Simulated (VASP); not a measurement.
Energy against volume of K$_{2}$S (antifluorite). Method: vdW-DF2, VASP's PBE PAW potentials (set 64) (plane waves; VASP).

```
V (Å³/atom)  E (eV/atom)
-----------  -----------
32.989          -1.35418
34.042          -1.36114
35.095          -1.36360
36.148          -1.36224
37.201          -1.35763
```

Q: Fit a third-order Birch-Murnaghan equation of state.

A: 
```
Item                                             Value
---------------------------------------  -------------
volume per atom                          35.22 Å³/atom
bulk modulus                                  19.0 GPa
pressure derivative of the bulk modulus           4.39
lattice constant a                             7.505 Å
```

Measured: a 7.391 Å (computed value off by +1.5 %), as given by Syrotyuk et al., Condensed Matter Physics (2015), arXiv:1510.06546. The calculation is for a static lattice, while the measured a holds thermal and zero-point effects, which are part of the difference.

The compound is K2S in the antifluorite structure. It was relaxed first.
